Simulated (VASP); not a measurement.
NbAu2:

```
Au Nb
1.0
     4.61000    0.00000    0.00000
    -2.30500    3.99238    0.00000
     0.00000    0.00000    2.72000
Au Nb
2 1
Direct
  0.65929 0.31792 0.50562
  0.33772 0.67063 0.51361
  0.99180 0.00683 0.98554
```

The cell isn't the ideal one: atoms moved at random, drawn with an rms of 0.1 Å.

```yaml
Program: VASP 6.6.1
Task: relaxation of the atoms
Functional: r2SCAN
Potentials_or_basis: VASP PAW PBE potentials, release 64 (Au, Nb_sv)
Cutoff: 520 eV
k_mesh: 7 × 7 × 10
Occupations: methfessel-paxton, width 0.1 eV
Spin: no spin polarisation
```

At the start: pressure 7.5 GPa; volume 16.69 Å³/atom.

Q: Where does the relaxation end?

A: Over 15 steps the energy falls by 22.9 meV/atom; space group P6/mmm (No. 191, to 0.05 Å).

The path:
| step | energy change (eV) | largest force (eV/Å) | pressure (GPa) |
| --- | --- | --- | --- |
| 1 | 0.0000 | 1.2127 | 7.53 |
| 2 | -0.0565 | 0.3913 | 6.78 |
| 3 | -0.0571 | 0.3425 | 6.78 |
| 4 | -0.0649 | 0.1742 | 6.66 |
| 5 | -0.0674 | 0.0907 | 6.62 |
| 6 | -0.0681 | 0.0612 | 6.61 |
| 7 | -0.0682 | 0.0673 | 6.60 |
| 8 | -0.0686 | 0.0170 | 6.60 |
| 9 | -0.0686 | 0.0102 | 6.60 |
| 10 | -0.0686 | 0.0129 | 6.60 |
| 11 | -0.0686 | 0.0249 | 6.60 |
| 12 | -0.0687 | 0.0156 | 6.60 |
| 13 | -0.0687 | 0.0163 | 6.60 |
| 14 | -0.0687 | 0.0242 | 6.60 |
| 15 | -0.0687 | 0.0096 | 6.60 |

Final structure:
```
CELL_PARAMETERS angstrom
4.61000 0.00000 0.00000
-2.30500 3.99238 0.00000
0.00000 0.00000 2.72000
ATOMIC_POSITIONS crystal
Au 0.66286 0.33187 0.50213
Au 0.32955 0.66514 0.50097
Nb 0.99640 0.99837 0.00168
```

Caveat: the PAW data sets were made with another functional, which shifts forces and pressure a little.

The r2SCAN relaxation behind this (3 atoms in its input) took 39 min on one MPI rank of Intel Xeon 6975P-C (Granite Rapids). Launch command: `mpirun -np 1 vasp_std > vasp.out`. The host was shared with other jobs.
